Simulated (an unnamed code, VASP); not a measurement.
# Cross-check of Te2Pd between VASP and the unnamed code

Wanted: the spread between two codes on one cell, functional and k mesh. The cell is taken from a series of runs on this material, whose earlier steps may have relaxed, scaled, displaced or heated it; both programs get it as it stands.

Method: plane waves, with VASP 6.6.1 beside it; PBE, in the unnamed code.

## Step 1: The structure

The cell holds 3 atoms: 2 Te and 1 Pd. Cell: a = 4.023 Å, b = 4.023 Å, c = 17.770 Å, α = 90.0°, β = 90.0°, γ = 120.0°. Vacuum lies along c.

As a file:

```xyz
3
Lattice="4.0225 0.0000 0.0000 -2.0113 3.4836 0.0000 0.0000 0.0000 17.7700" Properties=species:S:1:pos:R:3
Te    0.0000    0.0000   10.2689
Te    2.0113    1.1612    7.5011
Pd    0.0000    2.3224    8.8850
```

## Step 2: VASP: single point, PBE

A single point takes one fixed geometry, so differences don't come from the geometry; what else differs is listed under the comparison.

Lines of VASP's logs that name or quote its potential files are left out.

INCAR

```
SYSTEM = Te2Pd
ALGO = Normal ; EDIFF = 1E-7
ENCUT = 520 ; GGA = PE
ISIF = 2 ; ISMEAR = -1
LASPH = .True. ; LCHARG = .False.
LREAL = .False. ; LWAVE = .False.
NBANDS = 18 ; NELM = 60
PREC = Accurate ; SIGMA = 0.05
```

POSCAR

```
Te2Pd
1.0
    4.0225367928      0.0000000029      0.0000000000
   -2.0112683989      3.4836190488      0.0000000000
    0.0000000000      0.0000000000     17.7700000000
Te Pd
2 1
Direct
    0.0000000000      0.0000000000      0.5778781321
    0.6666666667      0.3333333333      0.4221218679
    0.3333333333      0.6666666667      0.5000000000
```

KPOINTS

```
k-points
0
Gamma
  8 8 1
  0 0 0
```

The projector-augmented-wave data sets are Te and Pd (PBE family, release 64).

Launch:

```bash
$ mpirun -np 1 vasp_std > vasp.out
```

Numbers of over 12 decimals in the logs are rounded to 6 here.

The log of the run:

```text
[banner, memory and clock lines left out]
POSCAR found type information on POSCAR TePd
 POSCAR found :  2 types and       3 ions
 LDA part: xc-table for (Slater+PW92), standard interpolation
 POSCAR, INCAR and KPOINTS ok, starting setup
 FFT: planning ... GRIDC
 FFT: planning ... GRID_SOFT
 FFT: planning ... GRID
 WAVECAR not read
 entering main loop
N       E                     dE             d eps       ncg     rms          rms(c)
DAV:   1     0.138119862895E+03    0.13812E+03   -0.72827E+03   360   0.892E+02
DAV:   2    -0.190108482321E+01   -0.14002E+03   -0.13421E+03   450   0.168E+02
DAV:   3    -0.123391762461E+02   -0.10438E+02   -0.10354E+02   440   0.509E+01
DAV:   4    -0.125930712953E+02   -0.25390E+00   -0.25381E+00   544   0.816E+00
DAV:   5    -0.125961071803E+02   -0.30359E-02   -0.30358E-02   536   0.921E-01    0.970E+00
DAV:   6    -0.124295997981E+02    0.16651E+00   -0.23181E+00   390   0.146E+01    0.632E+00
DAV:   7    -0.123200835376E+02    0.10952E+00   -0.11871E+00   396   0.115E+01    0.311E+00
DAV:   8    -0.122425757033E+02    0.77508E-01   -0.18977E-01   462   0.456E+00    0.621E-01
DAV:   9    -0.122405950830E+02    0.19806E-02   -0.23303E-02   472   0.112E+00    0.220E-01
DAV:  10    -0.122404611767E+02    0.13391E-03   -0.14498E-03   474   0.247E-01    0.131E-01
DAV:  11    -0.122404109880E+02    0.50189E-04   -0.17437E-04   488   0.686E-02    0.968E-02
DAV:  12    -0.122403931179E+02    0.17870E-04   -0.34073E-05   428   0.431E-02    0.490E-02
DAV:  13    -0.122404135070E+02   -0.20389E-04   -0.90206E-05   412   0.372E-02    0.177E-02
DAV:  14    -0.122404403645E+02   -0.26858E-04   -0.47986E-06   398   0.107E-02    0.152E-02
DAV:  15    -0.122404778868E+02   -0.37522E-04   -0.16770E-05   398   0.236E-02    0.129E-02
DAV:  16    -0.122404863720E+02   -0.84852E-05   -0.32789E-06   446   0.989E-03    0.455E-03
DAV:  17    -0.122404989115E+02   -0.12539E-04   -0.27468E-06   436   0.142E-02    0.351E-03
DAV:  18    -0.122405140863E+02   -0.15175E-04   -0.92996E-07   412   0.612E-03    0.351E-03
DAV:  19    -0.122405200698E+02   -0.59835E-05   -0.11473E-07   320   0.101E-03    0.139E-03
DAV:  20    -0.122405247407E+02   -0.46709E-05   -0.17734E-07   332   0.164E-03    0.814E-04
DAV:  21    -0.122405254489E+02   -0.70826E-06   -0.20706E-08   352   0.421E-04    0.717E-04
DAV:  22    -0.122405255950E+02   -0.14608E-06   -0.34516E-09   322   0.288E-04    0.222E-04
DAV:  23    -0.122405256331E+02   -0.38099E-07   -0.72664E-10   340   0.906E-05
   1 F= -.12240526E+02 E0= -.12238969E+02  d E =-.311256E-02
```

Parts of OUTCAR (step 2):

```text
 ion  position               nearest neighbor table
   1  0.000  0.000  0.578-   3 2.70   3 2.70   3 2.70   2 3.61   2 3.61   2 3.61
   2  0.667  0.333  0.422-   3 2.70   3 2.70   3 2.70   1 3.61   1 3.61   1 3.61
   3  0.333  0.667  0.500-   1 2.70   2 2.70   2 2.70   1 2.70   1 2.70   2 2.70

----------------------------------------------------------------------------------------

  volume of cell :     249.0108

  direct lattice vectors                    reciprocal lattice vectors
     4.022536793  0.000000003  0.000000000     0.248599342  0.143528897  0.000000000
    -2.011268399  3.483619049  0.000000000    -0.000000000  0.287057794  0.000000000
     0.000000000  0.000000000 17.770000000     0.000000000  0.000000000  0.056274620

 Following reciprocal coordinates:
            Coordinates               Weight
  0.000000  0.000000  0.000000      1.000000
  0.125000 -0.000000  0.000000      6.000000
  0.250000 -0.000000  0.000000      6.000000
  0.375000  0.000000  0.000000      6.000000
  0.500000 -0.000000  0.000000      3.000000
  0.125000  0.125000  0.000000      6.000000
  0.250000  0.125000  0.000000     12.000000
  0.375000  0.125000  0.000000     12.000000
  0.250000  0.250000  0.000000      6.000000
  0.375000  0.250000  0.000000      6.000000
   k-points           NKPTS =     10   k-points in BZ     NKDIM =     10   number of bands    NBANDS=     18
   number of dos      NEDOS =    301   number of ions     NIONS =      3
   total plane-waves  NPLWV = 126000
   dimension x,y,z NGX =    30 NGY =   30 NGZ =  140
   dimension x,y,z NGXF=    60 NGYF=   60 NGZF=  280
   ions per type =               2   1
   NGX,Y,Z   is equivalent  to a cutoff of  12.40, 12.40, 13.10 a.u.
   NGXF,Y,Z  is equivalent  to a cutoff of  24.80, 24.80, 26.20 a.u.
 SYSTEM =  Te2Pd
[...]
NGX is ok and might be reduce to    30
   NGX = 15   NGY = 15   NGZ = 67

 number of electron      22.0000004 magnetization

 Free energy of the ion-electron system (eV)
  ---------------------------------------------------
  PAW double counting   =      1832.84432744    -1697.26311683
  entropy T*S    EENTRO =        -0.00311256
  ext. energy  EPLUGINS =         0.00000000
  ---------------------------------------------------
  free energy    TOTEN  =       -12.24052563 eV

  energy without entropy =      -12.23741308  energy(sigma->0) =      -12.23896935

 E-fermi :  -0.7699

 val. band max:       -0.8728611550   @ k =   0.0000   0.0000   0.0000
 cond. band min:      -0.5765724424   @ k =   0.2500   0.2500   0.0000
 fundamental gap:      0.2962887125
 Fermi energy:        -0.7699370247

 k-point     1 :       0.0000    0.0000    0.0000
  band No.  band energies     occupation
      1     -13.4430      2.00000
      2     -11.7526      2.00000
      3      -5.7553      2.00000
      4      -5.7553      2.00000
      5      -5.7498      2.00000
      6      -4.3138      2.00000
      7      -4.3138      2.00000
      8      -2.8481      2.00000
      9      -1.5815      2.00000
     10      -0.8729      1.77360
     11      -0.8729      1.77360
     12       0.7838      0.00000
     13       0.7838      0.00000
     14       2.9491      0.00000
     15       3.1873      0.00000
     16       3.7606      0.00000
     17       4.1226      0.00000
     18       5.2863      0.00000

 k-point     2 :       0.1250   -0.0000    0.0000
  band No.  band energies     occupation
      1     -13.2977      2.00000
      2     -11.7333      2.00000
      3      -5.7994      2.00000
      4      -5.6878      2.00000
      5      -5.6180      2.00000
      6      -4.4193      2.00000
      7      -4.3629      2.00000
      8      -3.0145      2.00000
      9      -1.5739      2.00000
     10      -1.3138      1.99996
     11      -1.1035      1.99747
     12      -0.0185      0.00000
     13       0.6689      0.00000
     14       3.2383      0.00000
     15       3.5167      0.00000
     16       4.1840      0.00000
     17       4.4709      0.00000
     18       5.0659      0.00000

 k-point     3 :       0.2500   -0.0000    0.0000
  band No.  band energies     occupation
      1     -12.8973      2.00000
      2     -11.7007      2.00000
      3      -5.8435      2.00000
      4      -5.5354      2.00000
      5      -5.3007      2.00000
      6      -4.8291      2.00000
      7      -4.4136      2.00000
      8      -3.4577      2.00000
      9      -2.4866      2.00000
     10      -1.7469      2.00000
     11      -1.4333      2.00000
     12      -0.5708      0.03662
     13       0.5797      0.00000
     14       3.4063      0.00000
     15       3.9277      0.00000
     16       3.9709      0.00000
     17       5.0487      0.00000
     18       5.5480      0.00000

------------------------ aborting loop because EDIFF is reached ----------------------------------------

  FORCE on cell =-STRESS in cart. coord.  units (eV):
  Direction    XX          YY          ZZ          XY          YZ          ZX
  --------------------------------------------------------------------------------------
  augment    21.37692    21.37692    21.88722     0.00000    -0.00000     0.00000
  -------------------------------------------------------------------------------------
  Total       -0.0344614     -0.0344614     -0.0728444     -0.0000000     -0.0000000      0.0000000
  in kB       -0.2217307     -0.2217307     -0.4686934     -0.0000000     -0.0000000      0.0000000
  external PRESSURE =      -0.3040516 kB  Pullay stress =       0.0000000 kB

 VOLUME and BASIS-vectors are now :
 -----------------------------------------------------------------------------
  energy-cutoff  :      520.00
  volume of cell :      249.01
      direct lattice vectors                 reciprocal lattice vectors
     4.022536793  0.000000003  0.000000000     0.248599342  0.143528897  0.000000000
    -2.011268399  3.483619049  0.000000000    -0.000000000  0.287057794  0.000000000
     0.000000000  0.000000000 17.770000000     0.000000000  0.000000000  0.056274620

 POSITION                                       TOTAL-FORCE (eV/Angst)
 -----------------------------------------------------------------------------------
      0.00000      0.00000     10.26889        -0.000000     -0.000000     -0.022010
      2.01127      1.16121      7.50111         0.000000      0.000000      0.022010
     -0.00000      2.32241      8.88500        -0.000000      0.000000     -0.000000
 -----------------------------------------------------------------------------------
    total drift:                                0.000000     -0.000000     -0.000000

  FREE ENERGIE OF THE ION-ELECTRON SYSTEM (eV)
  ---------------------------------------------------
  free  energy   TOTEN  =       -12.2405256331 eV

  energy  without entropy=      -12.2374130759  energy(sigma->0) =      -12.23896935

[... 7 further parts left out ...]
```

## Step 3: unnamed code: single point, PBE

The unnamed code runs on its default PAW (the set named soft_2) files.

The same cell, functional, mesh and smearing now go to the unnamed code, which takes its cutoff from its data sets.

input.yaml

```yaml
crystal:
  lattice:
    - [4.0225367928, 2.9e-09, 0.0]
    - [-2.0112683989, 3.4836190488, 0.0]
    - [0.0, 0.0, 17.77]
  atoms:
    - { symbol: Te, position: [0.0, 0.0, 0.5778781321] }
    - { symbol: Te, position: [0.6666666667, 0.3333333333, 0.4221218679] }
    - { symbol: Pd, position: [0.3333333333, 0.6666666667, 0.5] }
kpoints:
  mp_grid: { grid: [8, 8, 1] }
  band_path:
    path:
      - [0.0, 0.0, 0.0]
      - [0.5, 0.0, 0.0]
      - [0.33333333, 0.33333333, 0.0]
      - [0.0, 0.0, 0.0]
    npoints: 20
scf:
  occupations: { method: fermi_dirac, width: 0.05 }
  n_extra_bands: 7
hamiltonian:
  xc: pbe
  pseudopotentials: { kind: paw }
output:
  forces: true
  stress: true
  populations: true
  write_bands: true
```

Launch:

```bash
$ dft run input.yaml --threads 4 --pin off --max-ram 8192MiB --backend cpu --events-out ev --progress --plain --runs-dir out
```

The log of the run:

```text
scf.n_extra_bands = 7 over 25 filled bands (N_el = 50.0): the run solves 32 bands
Engine: dft, x86_64-unknown-linux-gnu
Pseudopotentials: kind: paw
Pseudopotential: Te, paw, valence charge 16, recommended cutoff 420 eV (normal), Te.paw
Pseudopotential: Pd, paw, valence charge 18, recommended cutoff 420 eV (normal), Pd.paw
Functional definition: PBE
  parameter kappa = 0.804
  parameter beta = 0.066725
  exchange = pbe_x(kappa = kappa, mu = beta*pi^2/3)
  correlation = pbe_c(beta = beta)
Crystal: 3 atoms, lattice volume = 249.011 Å³
Basis set: ecut = 420 eV, 4895 PW (Γ), exchange–correlation on 54×54×240 points (8 copies of the dense FFT grid, shifted against one another)
Bands: 32, of which v1, the nominal top of the filled ones, is band 25 counted from 1 (24 counted from 0)
Symmetry: 12 space group operations
Space group: P-3m1 (ITA 164), of the structure as read, at distance tolerance 6.3e-5 Å
k-points: 10 of 64
Non-local potential: Te, projectors of the file, l = 0: 2, l = 1: 2, l = 2: 2, l = 3: 2
Non-local potential: Pd, projectors of the file, l = 0: 2, l = 1: 2, l = 2: 2, l = 3: 1
PAW form: soft (Blöchl's): semilocal exchange-correlation on the pseudo side does not see the compensation charge
PAW one-centre angular grid: Te, 590 points (default); XC on 64 Gauss nodes
PAW one-centre angular grid: Pd, 590 points (default); XC on 64 Gauss nodes
Initial density: superposition of atomic densities (neutral atoms: chi_scale 0, normalization atom), corrected by the library's trained network
Initial wavefunctions: pseudopotential atomic-orbital guess
Functional: x = pbe(κ = 0.804, μ = 0.219515), c = pbe(β = 0.066725)
SCF iter   1: F=—  HF=-20933.498262 eV  |F-HF|=—  |Δ(HF+E_count)|=         —  Δρ=2.36e-3  dr2=2.53e-2  ethr=1.77e-3  ⟨swp⟩=9.1  Hψ=1651  notcnv=0  defer=3
preconditioner: auto → LDOS  [insulator: Δε(μ)=0.327 eV  Ē_g=8.883 eV  σ=0.050 eV  W_gap=0.90  n_scr=40 (ndim 8)  ℏωp=11.0 eV  f_vac=0.644  D(μ)=0.21/eV (n_scr^D=2)  ε∞_Penn≈2.5  β→1.0]
SCF iter   2: F=—  HF=-20933.505955 eV  |F-HF|=—  |Δ(HF+E_count)|=   7.69e-3  Δρ=3.84e-3  dr2=7.14e-2  ethr=5.06e-5  ⟨swp⟩=3.1  Hψ=745  notcnv=0  defer=10
SCF iter   3: F=—  HF=-20933.496278 eV  |F-HF|=—  |Δ(HF+E_count)|=   9.68e-3  Δρ=3.12e-4  dr2=2.53e-4  ethr=5.06e-5  ⟨swp⟩=2.7  Hψ=470  notcnv=0  defer=10
SCF iter   4: F=—  HF=-20933.496234 eV  |F-HF|=—  |Δ(HF+E_count)|=   4.38e-5  Δρ=1.81e-4  dr2=7.77e-5  ethr=5.06e-7  ⟨swp⟩=2.7  Hψ=604  notcnv=0  defer=10
SCF iter   5: F=—  HF=-20933.496257 eV  |F-HF|=—  |Δ(HF+E_count)|=   2.22e-5  Δρ=5.02e-5  dr2=9.86e-6  ethr=1.55e-7  ⟨swp⟩=2.9  Hψ=633  notcnv=0  defer=10
SCF iter   6: F=—  HF=-20933.496254 eV  |F-HF|=—  |Δ(HF+E_count)|=   2.63e-6  Δρ=7.83e-6  dr2=1.54e-7  ethr=1.97e-8  ⟨swp⟩=2.0  Hψ=520  notcnv=0  defer=10
SCF iter   7: F=-20933.496254 eV  HF=-20933.496254 eV  |F-HF|=5.34e-9  |Δ(HF+E_count)|=   2.54e-8  Δρ=2.31e-6  dr2=1.49e-8  ethr=2.00e-10  ⟨swp⟩=12.4  Hψ=1452  notcnv=0
SCF 1 converged in 7 iterations: F = -20933.496254 eV  dr2 = 1.49e-8
  greatest PAW one-centre occupation: 0.999 electrons in one spin orbital (limit 2), on the Pd atom at site 2 (counted from 0), in its partial waves of l = 0
NSCF: frozen V_eff on 61 k-points
SCF converged after 7 iterations
Free energy (F): -20933.496254 eV
Harris-Foulkes:  -20933.496254 eV  (|F-HF|=5.34e-9)
Internal energy: -20933.493334 eV  (E = F + TS)
E sigma→0 (E₀):  -20933.494794 eV
Entropy (-TS):   -0.002920 eV (-0.973 meV/atom)
Fermi energy:    0.597399 eV
--- Per-component energies (eV) ---
  E_band       = -1294.834430
  E_kinetic    = 873.281987
  E_local      = -32629.805808  (includes V_loc(G=0)·N_el)
  E_nonlocal   = -404.567090
  E_hartree    = 16187.222206
  E_xc         = -416.689584
  E_vxc        = -419.104236  (∫ρ·V_xc dr)
  E_paw        = -13074.678152  (= ΣΔE_a)
  E_vpaw       = -1089.083971  (= ΣTr[D̂ρ^β])
  E_aug_tail   = -0.000151  (compensation charges beyond the density's cutoff)
  E_ewald      = 8531.743258
  E_smearing   = -0.002920  (= −TS)
  E_closure    = 0.000000  (closes the sum)
  Σ components = -20933.496254   (vs F -20933.496254, Δ=0.00e0)
--- Forces (eV/Å), atoms counted from 1 ---
  atom   1  Te    -0.00000000     0.00000000    -0.00957401
  atom   2  Te     0.00000000    -0.00000000     0.00957401
  atom   3  Pd    -0.00000000     0.00000000     0.00000000
  max |Σ_I F_I| component: 1.45e-19 eV/Å
--- Stress (GPa, compression-positive) ---
        0.021644      -0.000000       0.000000
       -0.000000       0.021644      -0.000000
        0.000000       0.000000      -0.017012
  P = ⅓ Tr σ = 0.0088 GPa (0.088 kbar)
--- Band table (eV; the first three rows and the last of 10) ---
  k-point 0: bands = [... 21 lower, -1.4885, -0.2113, 0.4897, 0.4897, 2.1511, 2.1511, 4.3042, 4.5641, ... 3 higher]
  k-point 1: bands = [... 21 lower, -1.6559, -0.2059, 0.0536, 0.2607, 1.3478, 2.0350, 4.5936, 4.8816, ... 3 higher]
  k-point 2: bands = [... 21 lower, -2.0968, -1.1188, -0.3805, -0.0742, 0.8049, 1.9444, 4.7781, 5.2981, ... 3 higher]
  k-point 9: bands = [... 21 lower, -2.7157, -2.1580, -1.4257, -1.3577, 0.9629, 1.2866, 5.4319, 6.6568, ... 3 higher]
--- Löwdin populations: 3 sites ---
  site symbol       q [e]
     0     Te     16.2886
     1     Te     16.2886
     2     Pd     17.1306
  spilling = 0.005843 (of n_electrons = 50.000000)
```

It took 4.4 s on 4 threads of Intel Xeon Platinum 8259CL at 2.50GHz (Skylake/Cascade Lake), shared host; peak memory 0.71 GiB.

The column dr2 measures how far the density is from self-consistency, as an energy; F and HF (Harris–Foulkes) agree once it is small.

## Step 4: Comparison

Known differences besides the potentials themselves: the data sets hold 50 valence electrons in the unnamed code (on its default PAW (the set named soft_2) files) and 22 in VASP; the cutoff is 420 eV in the unnamed code and 520 eV in VASP. Total energies have different zeros and are not compared.

Both answers:

```tsv
quantity	unnamed code	VASP	difference
pressure (GPa)	0.01	-0.03	+0.04
gap on the k mesh (eV)	0.302	0.296	+0.006
```

The largest component of a force difference here is 12 meV/Å. A gap on the mesh is an upper bound, since the band edges may lie between its points. Where the cell holds vacuum, a pressure given here is an average over it and none of the material.

## Step 5: Outcome

```yaml
difference_in_gap_on_the_k_mesh_single_point_pbe: 0.0058 eV
```

What this shows: The difference in gap on the k mesh is 0.0058 eV (single point, PBE), within the 0.08 eV picked in this series as the mark of a large difference. The data sets hold unlike numbers of valence electrons (50 in the unnamed code and 22 in VASP), so part of the differences may come from the potentials. Such differences can come from data sets, numerical settings and the points named under the comparisons, not from the functional's error against experiment.

[Lines on the potential files, build, host, timing and source positions are cut from VASP's logs without a mark.]

[Logs are printed without paths, hosts, clocks, repeated set-up lines and the standing remarks that a program may print on its own settings, such as how far it seeks lower states.]

[Hosts, paths, dates, database ids (printed as entryN), source tags and the programs' standing remarks are cut or masked in the printed files.]

[VASP runs that did not converge can be left out without a line of their own.]
